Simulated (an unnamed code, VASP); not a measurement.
# MnAu4 in two plane-wave programs, part 2 of 2

Aim: how closely do two programs agree when they are given the same cell, functional and k mesh? The cell is taken from a series of VASP runs on this material, whose earlier steps may have relaxed, scaled or displaced it; both programs get it as it stands.

VASP 6.6.1 and the unnamed code.

So far: Starting point; VASP: relaxation of cell and atoms, PBEsol.

## Step 3: unnamed code: relaxation of cell and atoms, PBEsol

Level of this step: the unnamed code beside VASP: Kohn-Sham DFT, plane waves, PBEsol (unnamed code).

The unnamed code runs on its default PAW (the set named soft_2) files.

The same cell, functional, mesh and smearing now go to the unnamed code, which takes its cutoff from its data sets.

File input.yaml:

```yaml
crystal:
  lattice:
    - [-3.219076695, 3.2190766993, 1.972788378]
    - [3.219076695, -3.2190766993, 1.972788378]
    - [3.2190766993, 3.219076695, -1.972788378]
  atoms:
    - { symbol: Au, position: [0.601558241, 0.2046561659, 0.806214407] }
    - { symbol: Au, position: [0.7953438341, 0.601558241, 0.3969020751] }
    - { symbol: Au, position: [0.2046561659, 0.398441759, 0.6030979249] }
    - { symbol: Au, position: [0.398441759, 0.7953438341, 0.193785593] }
    - { symbol: Mn, position: [0.0, 0.0, 0.0], spin: 4.0 }
hamiltonian:
  xc: pbesol
  pseudopotentials: { kind: paw }
magnetization:
  spin_polarized: true
kpoints:
  mp_grid: { grid: [10, 10, 10] }
scf:
  occupations: { method: methfessel_paxton, width: 0.15 }
relax:
  f_tol: 0.01
  max_steps: 60
  cell: { stress_tol: 0.05 }
output:
  forces: true
  stress: true
```

Command:

```bash
$ dft run input.yaml --threads 4 --pin off --max-ram 9216MiB --backend cpu --events-out ev --progress --plain --runs-dir out
```

Numbers of over 12 decimals in the logs are rounded to 6 here.

Output:

```text
Engine: dft, aarch64-unknown-linux-gnu
Pseudopotentials: kind: paw
Pseudopotential: Au, paw, valence charge 19, recommended cutoff 420 eV (normal), Au.paw
Pseudopotential: Mn, paw, valence charge 15, recommended cutoff 420 eV (normal), Mn.paw
Functional definition: PBEsol
  exchange = pbesol_x
  correlation = pbesol_c
Crystal: 5 atoms, lattice volume = 81.772 Å³
Basis set: ecut = 420 eV, 1615 PW (Γ), exchange–correlation on 72×72×72 points (8 copies of the dense FFT grid, shifted against one another)
Bands: 57, of which v1, the nominal top of the filled ones, is band 46 counted from 1 (45 counted from 0)
Symmetry: 8 space group operations
Space group: I4/m (ITA 87), of the structure as read, at distance tolerance 4.3e-5 Å
Magnetic group: BNS 87.75 (UNI 735), of the structure as read, at distance tolerance 4.3e-5 Å
k-points: 144 of 1000
Non-local potential: Au, projectors of the file, l = 0: 3, l = 1: 2, l = 2: 2, l = 3: 1
Non-local potential: Mn, projectors of the file, l = 0: 3, l = 1: 2, l = 2: 3, l = 3: 1
PAW form: soft (Blöchl's): semilocal exchange-correlation on the pseudo side does not see the compensation charge
PAW frozen core: Au, regenerated for the run's functional, and the local potential with it (the file was generated under x = pbe(κ = 0.804, μ = 0.219515), c = pbe(β = 0.066725))
PAW frozen core: Mn, regenerated for the run's functional, and the local potential with it (the file was generated under x = pbe(κ = 0.804, μ = 0.219515), c = pbe(β = 0.066725))
PAW one-centre angular grid: Au, 590 points (default); XC on 64 Gauss nodes
PAW one-centre angular grid: Mn, 590 points (default); XC on 64 Gauss nodes
Initial density: superposition of atomic densities (chi_scale 0.1, normalization cell, long waves kept (reshape's long-wave potential 0.01 eV rms))
Starting moments: Σ|m| = 4 μB on 1 of 5 sites
Initial wavefunctions: pseudopotential atomic-orbital guess
Functional: x = pbesol(κ = 0.804, μ = 0.123457), c = pbesol(β = 0.046)
SCF iter   1: F=—  HF=-55903.505764 eV  |F-HF|=—  |Δ(HF+E_count)|=         —  Δρ=1.15e-1 (↑9.73e-2 ↓1.15e-1)  dr2=5.78e1  dr2_m=9.04e-2  M=3.599 μB ∫|m|=3.783 μB  β_m=0.30  ethr=3.10e-3  ⟨swp⟩=5.9  Hψ=52127  notcnv=0  defer=174
Mixer restart at iter 1: flushing history
preconditioner: auto → Kerker (q_TF=auto, 2.777 Å⁻¹)  [metal: Δε(μ)=0.004 eV  Ē_g=8.967 eV  σ=0.150 eV  W_gap=0.02  n_scr=36 (ndim 8)  ℏωp=29.3 eV  f_vac=0.000  D(μ)=2.63/eV (n_scr^D=16)]
spin=Collinear: Kerker preconditioning applied to the charge; magnetization (m = ρ↑ − ρ↓) channel mixes plain (no charge-response kernel on spin).
SCF iter   2: F=—  HF=-55900.320096 eV  |F-HF|=—  |Δ(HF+E_count)|=    3.19e0  Δρ=5.41e-2 (↑4.44e-2 ↓5.41e-2)  dr2=1.66e1  dr2_m=2.32e-2  M=3.731 μB ∫|m|=3.984 μB  β_m=0.42  ethr=3.10e-3  ⟨swp⟩=3.0  Hψ=35313  notcnv=0  defer=987
SCF iter   3: F=—  HF=-55897.780821 eV  |F-HF|=—  |Δ(HF+E_count)|=    2.54e0  Δρ=1.64e-2 (↑1.64e-2 ↓1.64e-2)  dr2=2.44e0  dr2_m=2.13e-3  M=3.779 μB ∫|m|=4.086 μB  β_m=0.52  ethr=3.10e-3  ⟨swp⟩=3.0  Hψ=29069  notcnv=0  defer=1014
SCF iter   4: F=—  HF=-55897.173474 eV  |F-HF|=—  |Δ(HF+E_count)|=   6.07e-1  Δρ=1.28e-2 (↑9.77e-3 ↓1.28e-2)  dr2=2.86e-1  dr2_m=7.59e-3  M=3.869 μB ∫|m|=4.199 μB  β_m=0.71  ethr=2.69e-3  ⟨swp⟩=2.1  Hψ=21247  notcnv=0  defer=1225
SCF iter   5: F=—  HF=-55897.399074 eV  |F-HF|=—  |Δ(HF+E_count)|=         —  Δρ=1.36e-2 (↑3.31e-3 ↓1.36e-2)  dr2=1.23e-1  dr2_m=4.75e-2  M=4.038 μB ∫|m|=4.372 μB  β_m=0.71  ethr=3.15e-4  ⟨swp⟩=2.0  Hψ=28551  notcnv=0  defer=1268
Mixer restart at iter 5: flushing history
SCF iter   6: F=—  HF=-55897.434864 eV  |F-HF|=—  |Δ(HF+E_count)|=   3.58e-2  Δρ=6.25e-3 (↑6.25e-3 ↓4.96e-3)  dr2=6.70e-3  dr2_m=2.12e-2  M=4.066 μB ∫|m|=4.402 μB  β_m=0.86  ethr=1.35e-4  ⟨swp⟩=2.0  Hψ=27871  notcnv=0  defer=1268
SCF iter   7: F=—  HF=-55897.429705 eV  |F-HF|=—  |Δ(HF+E_count)|=   5.16e-3  Δρ=2.52e-3 (↑2.52e-3 ↓2.10e-3)  dr2=2.02e-2  dr2_m=7.69e-5  M=4.066 μB ∫|m|=4.401 μB  β_m=0.78  ethr=7.36e-6  ⟨swp⟩=2.0  Hψ=31834  notcnv=0  defer=1275
SCF iter   8: F=—  HF=-55897.424867 eV  |F-HF|=—  |Δ(HF+E_count)|=   4.84e-3  Δρ=7.80e-4 (↑7.78e-4 ↓7.80e-4)  dr2=9.18e-4  dr2_m=1.02e-5  M=4.069 μB ∫|m|=4.406 μB  β_m=0.89  ethr=7.36e-6  ⟨swp⟩=2.0  Hψ=29736  notcnv=0  defer=1271
SCF iter   9: F=—  HF=-55897.425628 eV  |F-HF|=—  |Δ(HF+E_count)|=   7.61e-4  Δρ=2.93e-4 (↑2.79e-4 ↓2.93e-4)  dr2=2.07e-4  dr2_m=7.64e-7  M=4.065 μB ∫|m|=4.402 μB  β_m=0.94  ethr=1.01e-6  ⟨swp⟩=2.0  Hψ=24939  notcnv=0  defer=1272
SCF iter  10: F=—  HF=-55897.417084 eV  |F-HF|=—  |Δ(HF+E_count)|=         —  Δρ=1.20e-4 (↑6.52e-5 ↓1.20e-4)  dr2=7.72e-6  dr2_m=4.23e-6  M=4.063 μB ∫|m|=4.403 μB  β_m=0.94  ethr=2.28e-7  ⟨swp⟩=2.1  Hψ=25545  notcnv=0  defer=1272
Mixer restart at iter 10: flushing history
iteration 10: the input's own smearing fills from here on; a Gaussian of 0.15 eV has filled iterations ahead of it
SCF iter  11: F=—  HF=-55897.417085 eV  |F-HF|=—  |Δ(HF+E_count)|=   6.24e-7  S|Δr|=    0.00e0  Δρ=3.68e-5 (↑3.68e-5 ↓1.97e-5)  dr2=1.57e-6  dr2_m=2.46e-7  M=4.063 μB ∫|m|=4.403 μB  β_m=0.97  ethr=8.49e-9  ⟨swp⟩=2.1  Hψ=25184  notcnv=0  defer=1272
SCF iter  12: F=—  HF=-55897.417085 eV  |F-HF|=—  |Δ(HF+E_count)|=   4.28e-7  S|Δr|=    0.00e0  Δρ=3.46e-5 (↑3.33e-5 ↓3.46e-5)  dr2=3.80e-6  dr2_m=1.58e-8  M=4.063 μB ∫|m|=4.403 μB  β_m=0.76  ethr=1.73e-9  ⟨swp⟩=2.0  Hψ=27121  notcnv=0  defer=1272
SCF iter  13: F=—  HF=-55897.417085 eV  |F-HF|=—  |Δ(HF+E_count)|=   5.56e-7  S|Δr|=    0.00e0  Δρ=1.25e-5 (↑1.25e-5 ↓7.78e-6)  dr2=2.91e-7  dr2_m=6.01e-9  M=4.063 μB ∫|m|=4.403 μB  β_m=0.74  ethr=1.73e-9  ⟨swp⟩=2.0  Hψ=25954  notcnv=0  defer=1272
SCF iter  14: F=-55897.417085 eV  HF=-55897.417085 eV  |F-HF|=2.52e-8  |Δ(HF+E_count)|=   3.05e-8  S|Δr|=    0.00e0  Δρ=3.11e-6 (↑3.11e-6 ↓2.95e-6)  dr2=3.45e-8  dr2_m=8.57e-11  M=4.063 μB ∫|m|=4.403 μB  ethr=1.10e-10  ⟨swp⟩=3.3  Hψ=43891  notcnv=0
SCF 1 converged in 14 iterations: F = -55897.417085 eV  dr2 = 3.45e-8
  greatest PAW one-centre occupation: 1.002 electrons in one spin orbital (limit 2), on the Mn atom at site 4 (counted from 0), in its partial waves of l = 1
relax step   1: F+E_penalty+E_count = -55897.41708480 eV  Δ(F+E_penalty+E_count) = +0.000e0 eV  max|allowed force component| = 7.938e-3 eV/Å  Δτ_max = 0.0000 Å  P = +0.269 GPa  Ω = 81.772 Å³  (14 SCF iters, dr2 threshold 1.00e-7 eV, accepted)
[...]
relax step   2: F+E_penalty+E_count = -55897.41675039 eV  Δ(F+E_penalty+E_count) = +3.344e-4 eV  max|allowed force component| = 1.307e-2 eV/Å  Δτ_max = 0.0018 Å  P = -0.440 GPa  Ω = 82.134 Å³  energy of the carried Pulay correction = -1.161e-4 eV  (7 SCF iters, dr2 threshold 1.82e-7 eV, rejected (line search))
[...]
relax step   3: F+E_penalty+E_count = -55897.41716624 eV  Δ(F+E_penalty+E_count) = -8.144e-5 eV  max|allowed force component| = 9.017e-4 eV/Å  Δτ_max = 0.0007 Å  P = -0.003 GPa  Ω = 81.909 Å³  energy of the carried Pulay correction = -4.399e-5 eV  (9 SCF iters, accepted)
[...]
relax step   4: F+E_penalty+E_count = -55897.41721070 eV  Δ(F+E_penalty+E_count) = -4.446e-5 eV  max|allowed force component| = 9.027e-4 eV/Å  Δτ_max = 0.0000 Å  P = -0.003 GPa  Ω = 81.909 Å³  stress off target by 9.43e-3 GPa  SCF on the basis re-selected at this cell (its energy is not comparable with the rows above)  (4 SCF iters)
basis re-selected at this cell: Δ(F+E_penalty+E_count) = -4.446e-5 eV, ΔP = -0.000 GPa vs the last step (what re-selecting the basis moved, of the pressure what is left beyond the Pulay correction that the steps carried, after the strain that the cell walked since its last selection, with what the two solves' SCF thresholds leave and, on support functions, any second-order correction that the steps lacked; it is no m [...]
SCF converged after 4 iterations
Stability not checked: this state was not tested for a lower state beside it, because cold or Methfessel-Paxton smearing, or corrected tetrahedra, fill the levels in a way that the test cannot read (fill_not_monotonic; see scf.lower_state_search)
Magnetization: 4.0657 μB (47.5329 up, 43.4671 down)
Absolute magnetization: 4.4114 μB (∫|ρ↑−ρ↓|, with the PAW one-centre terms)
Spin contamination: 0.2696 ħ² per cell (⟨S²⟩ above its minimum at these occupations)
Per-site moments (μB) at R_I (Å): [(0.030245, 1.158914), (0.030245, 1.158914), (0.030245, 1.158914), (0.030245, 1.158914), (3.915922, 1.162391)]
Free energy (F): -55897.417211 eV
Harris-Foulkes:  -55897.417211 eV  (|F-HF|=1.46e-11)
Internal energy: -55897.417489 eV  (E = F + TS)
E sigma→0 (E₀):  -55897.417280 eV
Entropy (-TS):   0.000279 eV (0.056 meV/atom)
Fermi energy:    19.894490 eV
--- Per-component energies (eV) ---
  E_band       = -1071.034231
  E_kinetic    = 2719.801446
  E_local      = -8666.388991  (includes V_loc(G=0)·N_el)
  E_nonlocal   = 557.520662
  E_hartree    = 3659.168318
  E_xc         = -1019.145273
  E_vxc        = -1243.451917  (∫ρ·V_xc dr)
  E_paw        = -39536.250785  (= ΣΔE_a)
  E_vpaw       = -1756.857433  (= ΣTr[D̂ρ^β])
  E_aug_tail   = 0.005699  (compensation charges beyond the density's cutoff)
  E_ewald      = -13613.536131
  E_core_change = 1.407567  (= ΣΔE_core)
  E_smearing   = 0.000279  (= −TS)
  E_closure    = -0.000000  (closes the sum)
  Σ components = -55897.417211   (vs F -55897.417211, Δ=0.00e0)
--- Forces (eV/Å), atoms counted from 1 ---
  atom   1  Au     0.00008172    -0.00090269     0.00000000
  atom   2  Au    -0.00090269    -0.00008172     0.00000000
  atom   3  Au     0.00090269     0.00008172     0.00000000
  atom   4  Au    -0.00008172     0.00090269     0.00000000
  atom   5  Mn    -0.00000000     0.00000000    -0.00000000
  max |Σ_I F_I| component: 1.39e-17 eV/Å
--- Stress (GPa, compression-positive) ---
        0.000423      -0.000000      -0.000000
        0.000000       0.000423       0.000000
       -0.000000       0.000000      -0.009434
  P = ⅓ Tr σ = -0.0029 GPa (-0.029 kbar)
--- Relaxed structure (3 steps of the walk, 2 accepted, 1 SCFs on fresh bases) ---
  F+E_penalty+E_count = -55897.41721070 eV   max|allowed force component| = 9.027e-4 eV/Å   (the final SCF, on the basis selected at the relaxed cell)
  cell:  # Å, volume = 81.9089 Å³
    - [-3.221084, 3.221084, 1.973637]
    - [3.221084, -3.221084, 1.973637]
    - [3.221084, 3.221084, -1.973637]
  atoms:
    - { symbol: Au, position: [0.601551, 0.204765, 0.806316] }
    - { symbol: Au, position: [0.795235, 0.601551, 0.396786] }
    - { symbol: Au, position: [0.204765, 0.398449, 0.603214] }
    - { symbol: Au, position: [0.398449, 0.795235, 0.193684] }
    - { symbol: Mn, position: [0, 0, 0] }
```

It took 70 s on 4 threads of Arm Neoverse V1, shared host; peak memory 1.1 GiB.

## Step 4: Side by side

Known differences besides the potentials themselves: both relaxations stop at a tolerance, which leaves soft axes loose, and VASP keeps its plane-wave basis; the data sets hold 91 valence electrons in the unnamed code (default PAW (the set named soft_2) files) and 57 in VASP; the cutoff is 420 eV in the unnamed code and 450 eV in VASP; the unnamed code makes its cores anew for this functional, VASP keeps those of its PBE data sets; the unnamed code adds a Pulay correction to the stress that steers its cell, VASP none; site moments are counted in spheres of each program's own size. Total energies have different zeros and are not compared.

Compared:

| quantity | unnamed code | VASP | difference |
| --- | --- | --- | --- |
| volume (Å³) | 81.91 | 81.77 | +0.17 % |
| edge a after relaxation, in the typed setting (Å) | 4.965 | 4.962 | +0.06 % |
| total moment (μB) | 4.07 | 4.07 | 0.00 |
| moment on Mn5 (μB) | 3.92 | 3.88 | +0.04 |

The walks stopped with 0.00 GPa left in the unnamed code and 0.00 GPa in VASP; each walk ends within a tolerance, so the volume difference is uncertain by about these residues over the bulk modulus, most in soft cells.

## Step 5: What came out

```
difference in volume (relaxation of cell and atoms, PBEsol) : 0.17 %
```

The difference in volume is 0.17 % (relaxation of cell and atoms, PBEsol), within the 1.2 % picked in this series as the mark of a large difference, as far as the stopping tolerances let one tell. How closely two codes agree says nothing of how well the functional describes the real material.

[Lines on the potential files, build, host, timing and source positions are cut from VASP's logs without a mark.]

[Logs are printed without paths, hosts, clocks, repeated set-up lines and the standing remarks that a program may print on its own settings, such as how far it seeks lower states.]

[Hosts, paths, dates, database ids (printed as entryN), source tags and the programs' standing remarks are cut or masked in the printed files.]
